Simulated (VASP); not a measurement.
# FeSe2 (Pnnm) in VASP: notebook

The runs below take FeSe2 through single point, with r2SCAN.

Everything below comes from runs of VASP 6.6.1. Logs are shortened: lines on timing, memory, paths and dates and some standing lists are left out, and cuts for length are marked.

### 1 The cell of the first run

The structure is orthorhombic, space group Pnnm (No. 58). Conventional cell: a = 4.788 Å, b = 5.778 Å, c = 3.582 Å, α = 90.00°, β = 90.00°, γ = 90.00°. Fe (site symmetry 2/m) has 6 Se at 2.37 to 2.38 Å within 3.1 Å. Within 3.6 Å of Se (site symmetry m) lie 3 Fe at 2.37 to 2.38 Å and 12 Se at 2.55 to 3.58 Å.

### 2 Single point, r2SCAN, collinear spin, zero start

Input file POSCAR:

```
FeSe2
1.0
    4.7885000000      0.0000000000      0.0000000000
    0.0000000000      5.7782000000      0.0000000000
    0.0000000000      0.0000000000      3.5821000000
Fe Se
2 4
Direct
    0.0000000000      0.0000000000      0.0000000000
    0.5000000000      0.5000000000      0.5000000000
    0.2148000000      0.3692000000      0.0000000000
    0.7852000000      0.6308000000      0.0000000000
    0.7148000000      0.1308000000      0.5000000000
    0.2852000000      0.8692000000      0.5000000000
```

Input file INCAR.step1:

```
ALGO     = Normal         # electronic algorithm
EDIFF    = 1E-4           # SCF threshold, eV
ENCUT    = 520            # plane-wave cutoff, eV
GGA      = PE             # functional
ISMEAR   = -1             # smearing method
ISPIN    = 2              # spin polarisation
LASPH    = T              # aspherical terms in the spheres
LCHARG   = F              # write CHGCAR
LMAXMIX  = 4              # l up to which the mixer works
LREAL    = F              # projectors in reciprocal space
LWAVE    = T              # write WAVECAR
MAGMOM   = 0 0 0 0 0 0    # initial moments
NBANDS   = 33             # bands
NELM     = 150            # most SCF steps
NUPDOWN  = 0.0            # fixed moment
PREC     = Accurate       # precision mode
SIGMA    = 0.05           # smearing width, eV
```

Input file INCAR.step2:

```
ALGO     = Normal         # electronic algorithm
EDIFF    = 1E-6           # SCF threshold, eV
ENCUT    = 520            # plane-wave cutoff, eV
ISIF     = 2              # what is computed and relaxed
ISMEAR   = -1             # smearing method
ISPIN    = 2              # spin polarisation
ISTART   = 1            
LASPH    = T              # aspherical terms in the spheres
LCHARG   = F              # write CHGCAR
LMAXMIX  = 4              # l up to which the mixer works
LMIXTAU  = T            
LORBIT   = 11             # projections on sites
LREAL    = F              # projectors in reciprocal space
LWAVE    = F              # write WAVECAR
MAGMOM   = 0 0 0 0 0 0    # initial moments
METAGGA  = R2SCAN         # meta-GGA
NBANDS   = 33             # bands
NELM     = 150            # most SCF steps
NUPDOWN  = 0.0            # fixed moment
PREC     = Accurate       # precision mode
SIGMA    = 0.05           # smearing width, eV
```

Input file KPOINTS:

```
k-points
0
Gamma
  5 4 6
```

Potentials or basis: VASP PAW PBE potentials, release 64 (Fe, Se).

Started as:

```sh
cat potpaw_PBE.64/Fe/POTCAR potpaw_PBE.64/Se/POTCAR > POTCAR
cp INCAR.step1 INCAR
mpirun -np 1 vasp_std > vasp.out
cp INCAR.step2 INCAR
mpirun -np 1 vasp_std > vasp.out
```

OUTCAR:

```text
EDIFF = 1E-6
   ENCUT = 520
   ISIF = 2
   ISMEAR = -1
   ISPIN = 2
   ISTART = 1
   LASPH = T
   LORBIT = 11
   LREAL = F
   METAGGA = R2SCAN
   NELM = 150
   NUPDOWN = 0.0
   PREC = Accurate

 ion  position               nearest neighbor table
   1  0.000  0.000  0.000-   3 2.37   4 2.37   5 2.38   6 2.38   5 2.38   6 2.38
   2  0.500  0.500  0.500-   5 2.37   6 2.37   3 2.38   4 2.38   3 2.38   4 2.38
   3  0.215  0.369  0.000-   1 2.37   2 2.38   2 2.38   4 2.55
   4  0.785  0.631  0.000-   1 2.37   2 2.38   2 2.38   3 2.55
   5  0.715  0.131  0.500-   2 2.37   1 2.38   1 2.38   6 2.55
   6  0.285  0.869  0.500-   2 2.37   1 2.38   1 2.38   5 2.55

  LATTYP: Found a simple orthorhombic cell.
 ALAT       =     3.5821000000
 B/A-ratio  =     1.3367856844
 C/A-ratio  =     1.6130761285

  Lattice vectors:

 A1 = (   0.0000000000,   0.0000000000,   3.5821000000)
 A2 = (   4.7885000000,   0.0000000000,   0.0000000000)
 A3 = (   0.0000000000,   5.7782000000,   0.0000000000)

Analysis of symmetry for initial positions (statically):
=====================================================================
 Subroutine PRICEL returns:
 Original cell was already a primitive cell.

 Routine SETGRP: Setting up the symmetry group for a
 simple orthorhombic supercell.

 Subroutine GETGRP returns: Found  8 space group operations
 (whereof  4 operations were pure point group operations)
 out of a pool of  8 trial point group operations.

The static configuration has the point symmetry C_2h.
 The point group associated with its full space group is D_2h.

Analysis of symmetry for dynamics (positions and initial velocities):
=====================================================================
 Subroutine PRICEL returns:
 Original cell was already a primitive cell.

 Routine SETGRP: Setting up the symmetry group for a
 simple orthorhombic supercell.

 Subroutine GETGRP returns: Found  8 space group operations
 (whereof  4 operations were pure point group operations)
 out of a pool of  8 trial point group operations.

The dynamic configuration has the point symmetry C_2h.
 The point group associated with its full space group is D_2h.

Analysis of structural, dynamic, and magnetic symmetry:
=====================================================================
 Subroutine PRICEL returns:
 Original cell was already a primitive cell.

 Routine SETGRP: Setting up the symmetry group for a
 simple orthorhombic supercell.

 Subroutine GETGRP returns: Found  8 space group operations
 (whereof  4 operations were pure point group operations)
 out of a pool of  8 trial point group operations.

The overall configuration has the point symmetry C_2h.
 The point group associated with its full space group is D_2h.

 Subroutine INISYM returns: Found  8 space group operations
 (whereof  4 operations are pure point group operations),
 and found     1 'primitive' translations

----------------------------------------------------------------------------------------

                                     Primitive cell

  volume of cell :      99.1128

  direct lattice vectors                    reciprocal lattice vectors
     4.788500000  0.000000000  0.000000000     0.208833664  0.000000000  0.000000000
     0.000000000  5.778200000  0.000000000     0.000000000  0.173064276  0.000000000
     0.000000000  0.000000000  3.582100000     0.000000000  0.000000000  0.279165852

  length of vectors
     4.788500000  5.778200000  3.582100000     0.208833664  0.173064276  0.279165852

  position of ions in fractional coordinates (direct lattice)
     0.000000000  0.000000000  0.000000000
     0.500000000  0.500000000  0.500000000
     0.214800000  0.369200000  0.000000000
     0.785200000  0.630800000  0.000000000
     0.714800000  0.130800000  0.500000000
     0.285200000  0.869200000  0.500000000

  ion indices of the primitive-cell ions
   primitive index   ion index
                 1           1
                 2           2
                 3           3
                 4           4
                 5           5
                 6           6

----------------------------------------------------------------------------------------

 KPOINTS: k-points

Automatic generation of k-mesh.
 Grid dimensions read from file:
 generate k-points for:    5    4    6

 Generating k-lattice:

  Cartesian coordinates                     Fractional coordinates (reciprocal lattice)
     0.041766733  0.000000000  0.000000000     0.200000000  0.000000000  0.000000000
     0.000000000  0.043266069  0.000000000     0.000000000  0.250000000  0.000000000
     0.000000000  0.000000000  0.046527642     0.000000000  0.000000000  0.166666667

  Length of vectors
     0.041766733  0.043266069  0.046527642

  Shift w.r.t. Gamma in fractional coordinates (k-lattice)
     0.000000000  0.000000000  0.000000000

 Subroutine IBZKPT returns following result:
 ===========================================

 Found     36 irreducible k-points:

 Following reciprocal coordinates:
            Coordinates               Weight
  0.000000  0.000000  0.000000      1.000000
  0.200000  0.000000  0.000000      2.000000
  0.400000  0.000000  0.000000      2.000000
  0.000000  0.250000  0.000000      2.000000
  0.200000  0.250000  0.000000      4.000000
  0.400000  0.250000  0.000000      4.000000
[... 16 lines left out ...]
  0.200000  0.250000  0.333333      8.000000
  0.400000  0.250000  0.333333      8.000000
 [... further k-points ...]
   k-points           NKPTS =     36   k-points in BZ     NKDIM =     36   number of bands    NBANDS=     33
   number of dos      NEDOS =    301   number of ions     NIONS =      6
   total plane-waves  NPLWV =  48384
   dimension x,y,z NGX =    36 NGY =   48 NGZ =   28
   dimension x,y,z NGXF=    72 NGYF=   96 NGZF=   56
   ions per type =               2   4
   NGX,Y,Z   is equivalent  to a cutoff of  12.50, 13.81, 12.99 a.u.
   NGXF,Y,Z  is equivalent  to a cutoff of  25.00, 27.62, 25.99 a.u.
 SYSTEM =  unknown system
   PREC   = accura    normal or accurate (medium, high low for compatibility)
   ISTART =      1    job   : 0-new  1-cont  2-samecut
   ICHARG =      0    charge: 1-file 2-atom 10-const
   ISPIN  =      2    spin polarized calculation?
   LNONCOLLINEAR =      F non collinear calculations
   LSORBIT =      F    spin-orbit coupling
   LASPH  =      T    aspherical Exc in radial PAW
   ENCUT  =  520.0 eV  38.22 Ry    6.18 a.u.   8.90 10.74  6.66*2*pi/ulx,y,z
   NELM   =    150;   NELMIN=  2; NELMDL=  0     # of ELM steps
   EDIFF  = 0.1E-05   stopping-criterion for ELM
   LREAL  =      F    real-space projection
   EDIFFG = 0.1E-04   stopping-criterion for IOM
   NSW    =      0    number of steps for IOM
   IBRION =     -1    ionic relax: 0-MD 1-quasi-New 2-CG
   NFREE  =      0    steps in history (QN), initial steepest desc. (CG)
   ISIF   =      2    stress and relaxation
   ISYM   =      2    0-nonsym 1-usesym 2-fastsym
   POTIM  = 0.5000    time-step for ionic-motion
   TEBEG  =    0.0;   TEEND  =   0.0 temperature during run
   PSTRESS=    0.0 pullay stress
   NELECT =      40.0000    total number of electrons
   NUPDOWN=       0.0000    fix difference up-down
   EMIN   =  10.00;   EMAX   =-10.00  energy-range for DOS
   EFERMI =   0.00;   METHOD = LEGACY
   ISMEAR =    -1;   SIGMA  =   0.05  broadening in eV -4-tet -1-fermi 0-gaus
   EFERMI_NEDOS =   21; number of points for ismear=-14 and -15
   IALGO  =     38    algorithm
   IMIX   =      4    mixing-type and parameters
     AMIX     =   0.40;   BMIX     =  1.00
     AMIX_MAG =   1.60;   BMIX_MAG =  1.00
  volume/ion in A,a.u.               =      16.52       111.47
  Fermi-wavevector in a.u.,A,eV,Ry     =   1.209813  2.286215 19.914132  1.463647
  Thomas-Fermi vector in A             =   2.345379
   LORBIT       =     11    0 simple, 1 ext, 2 COOP (PROOUT), +10 PAW based schemes
   METAGGA = R2SCAN    functional components
   LHFCALC =     F    Hartree Fock is set to
   AEXX    =    0.0000 exact exchange contribution
   IVDW    =     0    specifies the selected vdW correction
   LEPSILON=     F    determine dielectric tensor
   LRPA    =     F    only Hartree local field effects (RPA)
 spin polarized calculation
  energy-cutoff  :      520.00
  volume of cell :       99.11
 maximum number of plane-waves:      2692
 NGX is ok and might be reduce to    36
   NGX = 17   NGY = 21   NGZ = 13

 number of electron      39.9999999 magnetization       0.0000000

 number of electron      39.9999999 magnetization      -0.0000000

 Free energy of the ion-electron system (eV)
  ---------------------------------------------------
  ext. energy  EPLUGINS =         0.00000000
  ---------------------------------------------------
  free energy    TOTEN  =       -87.80742071 eV

  energy without entropy =      -87.80740077  energy(sigma->0) =      -87.80741074

 E-fermi :   6.2325     XC(G=0): -11.8083

 val. band max:        5.8533865489   @ k =   0.4000   0.0000   0.0000
 cond. band min:       6.6200219935   @ k =   0.0000   0.5000   0.5000
 fundamental gap:      0.7666354446
 Fermi energy:         6.2324691049

 spin component 1

 k-point     1 :       0.0000    0.0000    0.0000
  band No.  band energies     occupation
      1     -10.8655      1.00000
      2      -8.5447      1.00000
      3      -7.4167      1.00000
      4      -6.8164      1.00000
      5      -1.4281      1.00000
      6      -0.0807      1.00000
[... 829 lines left out ...]
     31      14.9798      0.00000
     32      15.2963      0.00000

 [... further k-points ...]

 spin component 2

 k-point     1 :       0.0000    0.0000    0.0000
  band No.  band energies     occupation
      1     -10.8655      1.00000
      2      -8.5447      1.00000
      3      -7.4167      1.00000
      4      -6.8164      1.00000
      5      -1.4281      1.00000
      6      -0.0807      1.00000
[... 829 lines left out ...]
     31      14.9798      0.00000
     32      15.2963      0.00000

 [... further k-points ...]

 [bands above 32 left out]

------------------------ aborting loop because EDIFF is reached ----------------------------------------

  FORCE on cell =-STRESS in cart. coord.  units (eV):
  Direction    XX          YY          ZZ          XY          YZ          ZX
  --------------------------------------------------------------------------------------
  -------------------------------------------------------------------------------------
  Total       -0.2878203     -0.7052356      0.0335704      0.0000000      0.0000000      0.0000000
  in kB       -4.6526700    -11.4002681      0.5426716      0.0000000      0.0000000      0.0000000
  external PRESSURE =      -5.1700889 kB  Pullay stress =       0.0000000 kB

 VOLUME and BASIS-vectors are now :
 -----------------------------------------------------------------------------
  energy-cutoff  :      520.00
  volume of cell :       99.11
      direct lattice vectors                 reciprocal lattice vectors
     4.788500000  0.000000000  0.000000000     0.208833664  0.000000000  0.000000000
     0.000000000  5.778200000  0.000000000     0.000000000  0.173064276  0.000000000
     0.000000000  0.000000000  3.582100000     0.000000000  0.000000000  0.279165852

 POSITION                                       TOTAL-FORCE (eV/Angst)
 -----------------------------------------------------------------------------------
      0.00000      0.00000      0.00000         0.000000      0.000000      0.000000
      2.39425      2.88910      1.79105         0.000000      0.000000      0.000000
      1.02857      2.13331      0.00000        -0.095297      0.024406      0.000000
      3.75993      3.64489      0.00000         0.095297     -0.024406     -0.000000
      3.42282      0.75579      1.79105        -0.095297     -0.024406      0.000000
      1.36568      5.02241      1.79105         0.095297      0.024406     -0.000000
 -----------------------------------------------------------------------------------
    total drift:                               -0.000000      0.000000      0.000000

  FREE ENERGIE OF THE ION-ELECTRON SYSTEM (eV)
  ---------------------------------------------------
  free  energy   TOTEN  =       -87.8074207055 eV

  energy  without entropy=      -87.8074007656  energy(sigma->0) =      -87.80741074

 total charge

# of ion       s       p       d       tot
------------------------------------------
    1        0.406   0.568   6.450   7.424
    2        0.406   0.568   6.450   7.424
    3        1.464   2.335   0.087   3.886
    4        1.464   2.335   0.087   3.886
    5        1.464   2.335   0.087   3.886
    6        1.464   2.335   0.087   3.886
--------------------------------------------------
tot          6.667  10.476  13.250  30.392

 magnetization (x)

# of ion       s       p       d       tot
------------------------------------------
    1        0.000  -0.000   0.000   0.000
    2        0.000  -0.000   0.000   0.000
    3        0.000  -0.000  -0.000  -0.000
    4        0.000  -0.000  -0.000  -0.000
    5        0.000  -0.000  -0.000  -0.000
    6        0.000  -0.000  -0.000  -0.000
--------------------------------------------------
tot          0.000  -0.000   0.000   0.000
```

Run time: 14 min. Hardware: 1 thread of Intel Xeon Platinum 8259CL at 2.50GHz (Skylake/Cascade Lake), shared host; peak memory 0.37 GiB.

Results:

- Free energy: -87.8074 eV
- Pressure: -0.5 GPa
- Largest force: 0.098 eV/Å
- Net moment: 0.00 μB per cell
- Valence electrons inside the program's atomic spheres: Fe 7.42; Se 3.89

Forces in eV/Å, atoms in the order of the input:
```
Fe   0.000  0.000  0.000
Fe   0.000  0.000  0.000
Se  -0.095  0.024  0.000
Se   0.095 -0.024  0.000
Se  -0.095 -0.024  0.000
Se   0.095  0.024  0.000
```

Stress tensor (GPa, compression positive):
```
-0.47  0.00  0.00
 0.00 -1.14  0.00
 0.00  0.00  0.05
```

Caveat: the PAW data sets were made with another functional, which shifts forces and pressure a little; the total moment is fixed, so each spin has its own Fermi level.

(Part 1 of 2 ends here.)
